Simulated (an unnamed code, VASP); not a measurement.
# BaF2 (Frankdicksonite) in two plane-wave programs

Aim: how closely do two programs agree when they are given the same cell, functional and k mesh? The cell is taken from a series of runs on this material, whose earlier steps may have relaxed, scaled, displaced or heated it; both programs get it as it stands.

Method: plane waves, with VASP 6.6.1 beside it; PBE, in the unnamed code.

### 1. Set-up

The structure is cubic, space group Fm-3m (No. 225). Conventional cell: a = 6.200 Å, b = 6.200 Å, c = 6.200 Å, α = 90.00°, β = 90.00°, γ = 90.00°. Nearest to Ba lie 8 F at 2.68 Å. Nearest to F lie 4 Ba at 2.68 Å. Farther neighbours and most contacts between anions are not listed.

### 2. VASP: single point, PBE

A single point takes one fixed geometry, so differences don't come from the geometry; what else differs is listed under the comparison.

Lines of VASP's logs that name or quote its potential files are left out.

The input, INCAR:

```
PREC     = Accurate       # precision mode
ENCUT    = 520            # plane-wave cutoff, eV
EDIFF    = 1E-7           # SCF threshold, eV
ISMEAR   = 0              # smearing method
SIGMA    = 0.01           # smearing width, eV
LREAL    = False          # projectors in reciprocal space
LASPH    = True           # aspherical terms in the spheres
NELM     = 80             # most SCF steps
ALGO     = Normal         # electronic algorithm
ISIF     = 2              # what is computed and relaxed
LWAVE    = False          # write WAVECAR
LCHARG   = False          # write CHGCAR
GGA      = PE             # functional
NBANDS   = 19             # bands
```

The input, POSCAR:

```
BaF2
1.0
    0.0000000000      3.1000500000      3.1000500000
    3.1000500000      0.0000000000      3.1000500000
    3.1000500000      3.1000500000      0.0000000000
Ba F
1 2
Direct
    0.0000000000      0.0000000000      0.0000000000
    0.7500000000      0.7500000000      0.7500000000
    0.2500000000      0.2500000000      0.2500000000
```

The input, KPOINTS:

```
regular mesh
0
Gamma
  6 6 6
```

Potentials, in the order of the species: Ba_sv and F (PBE family, release 64).

The run is started by

```
mpirun -np 1 vasp_std > vasp.out
```

Numbers of over 12 decimals in the logs are rounded to 6 here.

The program printed:

```text
[banner, memory and clock lines left out]
POSCAR found type information on POSCAR BaF
 POSCAR found :  2 types and       3 ions
 LDA part: xc-table for (Slater+PW92), standard interpolation
 POSCAR, INCAR and KPOINTS ok, starting setup
 FFT: planning ... GRIDC
 FFT: planning ... GRID_SOFT
 FFT: planning ... GRID
 WAVECAR not read
 entering main loop
N       E                     dE             d eps       ncg     rms          rms(c)
DAV:   1     0.145356999193E+03    0.14536E+03   -0.13163E+04   608   0.118E+03
DAV:   2    -0.118948419767E+02   -0.15725E+03   -0.15344E+03   773   0.264E+02
DAV:   3    -0.187606065835E+02   -0.68658E+01   -0.68377E+01   726   0.554E+01
DAV:   4    -0.188744157256E+02   -0.11381E+00   -0.11366E+00   724   0.690E+00
DAV:   5    -0.188775347456E+02   -0.31190E-02   -0.31189E-02   705   0.895E-01    0.857E+00
DAV:   6    -0.170873998168E+02    0.17901E+01   -0.75613E+00   635   0.213E+01    0.422E+00
DAV:   7    -0.170817815035E+02    0.56183E-02   -0.28504E-01   667   0.401E+00    0.220E+00
DAV:   8    -0.170996108738E+02   -0.17829E-01   -0.62722E-02   628   0.264E+00    0.306E-01
DAV:   9    -0.171058122296E+02   -0.62014E-02   -0.11332E-02   670   0.744E-01    0.137E-01
DAV:  10    -0.171087891259E+02   -0.29769E-02   -0.31771E-03   634   0.369E-01    0.391E-02
DAV:  11    -0.171087764285E+02    0.12697E-04   -0.18355E-04   697   0.106E-01    0.204E-02
DAV:  12    -0.171087978348E+02   -0.21406E-04   -0.49383E-05   641   0.480E-02    0.332E-03
DAV:  13    -0.171087982661E+02   -0.43125E-06   -0.52076E-07   708   0.575E-03    0.169E-03
DAV:  14    -0.171087988997E+02   -0.63364E-06   -0.34096E-07   635   0.433E-03    0.509E-04
DAV:  15    -0.171087988812E+02    0.18559E-07   -0.18613E-08   504   0.115E-03
   1 F= -.17108799E+02 E0= -.17108799E+02  d E =-.170780E-24
```

Hardware: 1 MPI rank of an x86-64 processor (model not recorded), shared host.

OUTCAR, selected parts (step 2):

```text
 ion  position               nearest neighbor table
   1  0.000  0.000  0.000-   2 2.68   2 2.68   2 2.68   3 2.68   3 2.68   3 2.68   2 2.68   3 2.68

   2  0.750  0.750  0.750-   1 2.68   1 2.68   1 2.68   1 2.68
   3  0.250  0.250  0.250-   1 2.68   1 2.68   1 2.68   1 2.68

----------------------------------------------------------------------------------------

  volume of cell :      59.5849

  direct lattice vectors                    reciprocal lattice vectors
     0.000000000  3.100050000  3.100050000    -0.161287721  0.161287721  0.161287721
     3.100050000  0.000000000  3.100050000     0.161287721 -0.161287721  0.161287721
     3.100050000  3.100050000  0.000000000     0.161287721  0.161287721 -0.161287721

 Following reciprocal coordinates:
            Coordinates               Weight
  0.000000  0.000000  0.000000      1.000000
  0.166667  0.000000  0.000000      8.000000
  0.333333  0.000000  0.000000      8.000000
  0.500000  0.000000  0.000000      4.000000
  0.166667  0.166667  0.000000      6.000000
  0.333333  0.166667  0.000000     24.000000
  0.500000  0.166667  0.000000     24.000000
 -0.333333  0.166667  0.000000     24.000000
 -0.166667  0.166667  0.000000     12.000000
  0.333333  0.333333  0.000000      6.000000
  0.500000  0.333333  0.000000     24.000000
 -0.333333  0.333333  0.000000     12.000000
  0.500000  0.500000  0.000000      3.000000
  0.500000  0.333333  0.166667     24.000000
 -0.333333  0.333333  0.166667     24.000000
 -0.333333  0.500000  0.166667     12.000000
   k-points           NKPTS =     16   k-points in BZ     NKDIM =     16   number of bands    NBANDS=     19
   number of dos      NEDOS =    301   number of ions     NIONS =      3
   total plane-waves  NPLWV =  46656
   dimension x,y,z NGX =    36 NGY =   36 NGZ =   36
   dimension x,y,z NGXF=    72 NGYF=   72 NGZF=   72
   ions per type =               1   2
   NGX,Y,Z   is equivalent  to a cutoff of  13.65, 13.65, 13.65 a.u.
[...]
5     -10.1996      2.00000
      6      -9.9933      2.00000
      7      -3.1560      2.00000
      8      -3.1524      2.00000
      9      -2.8739      2.00000
     10      -2.8004      2.00000
     11      -2.1661      2.00000
     12      -2.1420      2.00000
     13       5.9597      0.00000
     14       7.1563      0.00000
     15       7.5373      0.00000
     16       8.2048      0.00000
     17       9.5427      0.00000
     18       9.5824      0.00000
     19      12.0739      0.00000

 k-point     7 :       0.5000    0.1667    0.0000
  band No.  band energies     occupation
      1     -24.9401      2.00000
      2     -21.2350      2.00000
      3     -21.1217      2.00000
      4     -10.2302      2.00000
      5     -10.2264      2.00000
      6     -10.0866      2.00000
      7      -3.0474      2.00000
      8      -3.0112      2.00000
      9      -2.9222      2.00000
     10      -2.4128      2.00000
     11      -2.2428      2.00000
     12      -2.1943      2.00000
     13       6.1239      0.00000
     14       7.3154      0.00000
     15       7.3775      0.00000
     16       8.2517      0.00000
     17       9.5722      0.00000
     18       9.9585      0.00000
     19      11.7665      0.00000

 k-point     8 :      -0.3333    0.1667    0.0000
  band No.  band energies     occupation
      1     -24.9592      2.00000
      2     -21.2059      2.00000
      3     -21.1191      2.00000
      4     -10.1798      2.00000
      5     -10.1677      2.00000
      6     -10.1601      2.00000
      7      -3.0582      2.00000
      8      -3.0479      2.00000
      9      -2.8686      2.00000
     10      -2.5178      2.00000
     11      -2.3500      2.00000
     12      -2.1061      2.00000
     13       6.2570      0.00000
     14       7.0994      0.00000
     15       7.3411      0.00000
     16       8.2781      0.00000
     17       9.4197      0.00000
     18      10.0153      0.00000
     19      11.7941      0.00000

 k-point     9 :      -0.1667    0.1667    0.0000
  band No.  band energies     occupation
      1     -25.0512      2.00000
      2     -21.0973      2.00000
      3     -21.0709      2.00000
      4     -10.1458      2.00000
      5     -10.0917      2.00000
      6     -10.0783      2.00000
      7      -3.2955      2.00000
      8      -3.2379      2.00000
      9      -2.9658      2.00000
     10      -2.6136      2.00000
     11      -2.3070      2.00000
     12      -2.0831      2.00000
     13       5.9593      0.00000
     14       6.9578      0.00000
     15       7.2419      0.00000
     16       8.5521      0.00000
     17       9.3237      0.00000
     18       9.6004      0.00000
     19      12.1325      0.00000

------------------------ aborting loop because EDIFF is reached ----------------------------------------

  FORCE on cell =-STRESS in cart. coord.  units (eV):
  Direction    XX          YY          ZZ          XY          YZ          ZX
  --------------------------------------------------------------------------------------
  augment    27.35453    27.35453    27.35453    -0.00005    -0.00005    -0.00005
  -------------------------------------------------------------------------------------
  Total        0.8766468      0.8766468      0.8766468     -0.0000000      0.0000000      0.0000000
  in kB       23.5721482     23.5721482     23.5721482     -0.0000000      0.0000000      0.0000000
  external PRESSURE =      23.5721482 kB  Pullay stress =       0.0000000 kB

 VOLUME and BASIS-vectors are now :
 -----------------------------------------------------------------------------
  energy-cutoff  :      520.00
  volume of cell :       59.58
      direct lattice vectors                 reciprocal lattice vectors
     0.000000000  3.100050000  3.100050000    -0.161287721  0.161287721  0.161287721
     3.100050000  0.000000000  3.100050000     0.161287721 -0.161287721  0.161287721
     3.100050000  3.100050000  0.000000000     0.161287721  0.161287721 -0.161287721

 POSITION                                       TOTAL-FORCE (eV/Angst)
 -----------------------------------------------------------------------------------
      0.00000      0.00000      0.00000         0.000000      0.000000      0.000000
      4.65008      4.65008      4.65008         0.000000      0.000000      0.000000
      1.55002      1.55002      1.55002        -0.000000     -0.000000     -0.000000
 -----------------------------------------------------------------------------------
    total drift:                                0.000000      0.000000      0.000000

  FREE ENERGIE OF THE ION-ELECTRON SYSTEM (eV)
  ---------------------------------------------------
  free  energy   TOTEN  =       -17.1087988812 eV

  energy  without entropy=      -17.1087988812  energy(sigma->0) =      -17.10879888

[... 7 further parts left out ...]
```

The run ends at a pressure of 2.36 GPa.

### 3. The unnamed code: single point, PBE

The unnamed code runs on its default PAW (the set named soft_2) files.

The same cell, functional and mesh now go to the unnamed code, which takes its cutoff from its data sets.

The input, input.yaml:

```yaml
crystal:
  lattice:
    - [0.0, 3.10005, 3.10005]
    - [3.10005, 0.0, 3.10005]
    - [3.10005, 3.10005, 0.0]
  atoms:
    - { symbol: Ba, position: [0.0, 0.0, 0.0] }
    - { symbol: F, position: [0.75, 0.75, 0.75] }
    - { symbol: F, position: [0.25, 0.25, 0.25] }
kpoints:
  mp_grid: { grid: [6, 6, 6] }
scf:
  occupations: { method: fixed }
hamiltonian:
  xc: pbe
  pseudopotentials: { kind: paw }
output:
  optics:
    e_range: [0, 15]
    de: 0.05
    sigma: 0.15
    nscf_kmesh: { grid: [5, 5, 5] }
    kdotp_interpolation: "off"
    bands: { spectra_wanted_up_to: 15 }
```

The run is started by

```
dft run input.yaml --threads 4 --pin off --max-ram 8192MiB --backend cpu --events-out ev --progress --plain --runs-dir out
```

The program printed:

```text
Engine: dft, aarch64-unknown-linux-gnu
Pseudopotentials: kind: paw
Pseudopotential: Ba, paw, valence charge 10, recommended cutoff 420 eV (normal), Ba.paw
Pseudopotential: F, paw, valence charge 7, recommended cutoff 420 eV (normal), F.paw
Functional definition: PBE
  parameter kappa = 0.804
  parameter beta = 0.066725
  exchange = pbe_x(kappa = kappa, mu = beta*pi^2/3)
  correlation = pbe_c(beta = beta)
Crystal: 3 atoms, lattice volume = 59.585 Å³
Basis set: ecut = 420 eV, 1211 PW (Γ)
Bands: 16, of which v1, the nominal top of the filled ones, is band 12 counted from 1 (11 counted from 0)
Symmetry: 48 space group operations
Space group: Fm-3m (ITA 225), of the structure as read, at distance tolerance 3.9e-5 Å
k-points: 16 of 216
Non-local potential: Ba, projectors of the file, l = 0: 3, l = 1: 2, l = 2: 2, l = 3: 2
Non-local potential: F, projectors of the file, l = 0: 2, l = 1: 2, l = 2: 1
PAW form: soft (Blöchl's): semilocal exchange-correlation on the pseudo side does not see the compensation charge
PAW one-centre angular grid: Ba, 194 points (default); XC on 64 Gauss nodes
PAW one-centre angular grid: F, 110 points (default); XC on 64 Gauss nodes
Initial density: superposition of atomic densities (neutral atoms: chi_scale 0, normalization atom), corrected by the library's trained network
Initial wavefunctions: pseudopotential atomic-orbital guess
Functional: x = pbe(κ = 0.804, μ = 0.219515), c = pbe(β = 0.066725)
SCF iter   1: F=—  HF=-7572.403850 eV  |F-HF|=—  |Δ(HF+E_count)|=         —  Δρ=7.17e-4  dr2=2.60e-4  ethr=1.77e-3  ⟨swp⟩=5.0  Hψ=1339  notcnv=0  defer=24
preconditioner: auto → none  [insulator: Δε(μ)=6.843 eV  Ē_g=16.739 eV  n_scr=14 (ndim 8)  ℏωp=23.6 eV  f_vac=0.138  ε∞_Penn≈3.0]
SCF iter   2: F=—  HF=-7572.404320 eV  |F-HF|=—  |Δ(HF+E_count)|=   4.69e-4  Δρ=1.12e-3  dr2=5.10e-4  ethr=1.09e-6  ⟨swp⟩=2.2  Hψ=615  notcnv=0  defer=28
SCF iter   3: F=—  HF=-7572.404236 eV  |F-HF|=—  |Δ(HF+E_count)|=   8.36e-5  Δρ=3.27e-4  dr2=4.61e-5  ethr=1.09e-6  ⟨swp⟩=2.0  Hψ=371  notcnv=0  defer=24
SCF iter   4: F=—  HF=-7572.404311 eV  |F-HF|=—  |Δ(HF+E_count)|=   7.44e-5  Δρ=1.77e-4  dr2=1.61e-5  ethr=1.92e-7  ⟨swp⟩=2.0  Hψ=450  notcnv=0  defer=27
SCF iter   5: F=—  HF=-7572.404310 eV  |F-HF|=—  |Δ(HF+E_count)|=   9.30e-8  Δρ=7.28e-5  dr2=2.60e-6  ethr=6.69e-8  ⟨swp⟩=2.6  Hψ=369  notcnv=0  defer=15
SCF iter   6: F=—  HF=-7572.404309 eV  |F-HF|=—  |Δ(HF+E_count)|=   1.56e-6  Δρ=3.04e-5  dr2=4.78e-7  ethr=1.08e-8  ⟨swp⟩=2.2  Hψ=323  notcnv=0  defer=11
SCF iter   7: F=—  HF=-7572.404309 eV  |F-HF|=—  |Δ(HF+E_count)|=   1.21e-7  Δρ=8.31e-6  dr2=3.62e-8  ethr=1.99e-9  ⟨swp⟩=2.0  Hψ=350  notcnv=0  defer=11
SCF iter   8: F=—  HF=-7572.404309 eV  |F-HF|=—  |Δ(HF+E_count)|=   1.00e-8  Δρ=1.78e-6  dr2=1.65e-9  ethr=1.51e-10  ⟨swp⟩=2.0  Hψ=351  notcnv=0  defer=11
SCF iter   9: F=—  HF=-7572.404309 eV  |F-HF|=—  |Δ(HF+E_count)|=  4.68e-10  Δρ=3.00e-7  dr2=4.45e-11  ethr=6.87e-12  ⟨swp⟩=2.0  Hψ=357  notcnv=0  defer=11
SCF iter  10: F=-7572.404309 eV  HF=-7572.404309 eV  |F-HF|=9.09e-13  |Δ(HF+E_count)|=  1.27e-11  Δρ=7.52e-9  dr2=1.97e-14  ethr=1.00e-12  ⟨swp⟩=6.6  Hψ=1367  notcnv=0
SCF 1 converged in 10 iterations: F = -7572.404309 eV  dr2 = 1.97e-14
  greatest PAW one-centre occupation: 0.955 electrons in one spin orbital (limit 2), on the Ba atom at site 0 (counted from 0), in its partial waves of l = 0
NSCF: frozen V_eff on 10 k-points
NSCF: frozen V_eff on 1 k-points
[...]
SCF converged after 10 iterations
Free energy (F): -7572.404309 eV
Harris-Foulkes:  -7572.404309 eV  (|F-HF|=9.09e-13)
Internal energy: -7572.404309 eV  (E = F + TS)
E sigma→0 (E₀):  -7572.404309 eV
Fermi energy:    3.108772 eV
--- Per-component energies (eV) ---
  E_band       = -101.600446
  E_kinetic    = 583.812632
  E_local      = -1550.063364  (includes V_loc(G=0)·N_el)
  E_nonlocal   = 203.533781
  E_hartree    = 585.974944
  E_xc         = -330.125178
  E_vxc        = -343.236461  (∫ρ·V_xc dr)
  E_paw        = -5626.600250  (= ΣΔE_a)
  E_vpaw       = -167.601055  (= ΣTr[D̂ρ^β])
  E_aug_tail   = 0.004137  (compensation charges beyond the density's cutoff)
  E_ewald      = -1438.941011
  E_smearing   = -0.000000  (= −TS)
  E_closure    = 0.000000  (closes the sum)
  Σ components = -7572.404309   (vs F -7572.404309, Δ=0.00e0)
--- Band table (eV; the first three rows and the last of 16) ---
  k-point 0: bands = [... 8 lower, 1.6532, 3.0331, 3.0331, 3.0331, 9.9592, 12.3997, 12.3997, 14.5874]
  k-point 1: bands = [... 8 lower, 1.9275, 2.8610, 3.0011, 3.0011, 10.5528, 12.3727, 12.3727, 14.2468]
  k-point 2: bands = [... 8 lower, 2.4723, 2.5973, 2.9585, 2.9585, 11.6296, 12.3676, 12.3676, 13.4947]
  k-point 15: bands = [... 8 lower, 2.7779, 2.7903, 2.8123, 2.9334, 10.6299, 12.5982, 13.1868, 13.7317]
```

Wall time 1.6 s (4 threads of Arm Neoverse V2, shared host); peak memory 0.3 GiB.

In the SCF lines HF is the Harris–Foulkes energy and dr2 the Hartree energy of the density residual, in eV; the loop may stop once dr2 is under the threshold and the program's other checks hold. Hψ counts applications of the Hamiltonian.

### 4. Differences

Known differences besides the potentials themselves: fixed occupations in the unnamed code, narrow Gaussian smearing in VASP; the cutoff is 420 eV in the unnamed code and 520 eV in VASP. Total energies have different zeros and are not compared.

Compared:

| quantity | unnamed code | VASP | difference |
| --- | --- | --- | --- |
| gap on the k mesh (eV) | 6.850 | 6.774 | +0.076 |

A gap on the mesh is an upper bound, since the band edges may lie between its points.

### 5. What came out

```json
{
  "difference in gap on the k mesh (single point, PBE)": "0.076 eV"
}
```

**Reading.** The difference in gap on the k mesh is 0.076 eV (single point, PBE), at about the 0.08 eV picked in this series as the mark of a large difference. Such differences can come from data sets, numerical settings and the points named under the comparisons, not from the functional's error against experiment.

[Lines on the potential files, build, host, timing and source positions are cut from VASP's logs without a mark.]

[Logs are printed without paths, hosts, clocks, repeated set-up lines and the standing remarks that a program may print on its own settings, such as how far it seeks lower states.]

[Hosts, paths, dates, database ids (printed as entryN), source tags and the programs' standing remarks are cut or masked in the printed files.]

[VASP runs that did not converge can be left out without a line of their own.]
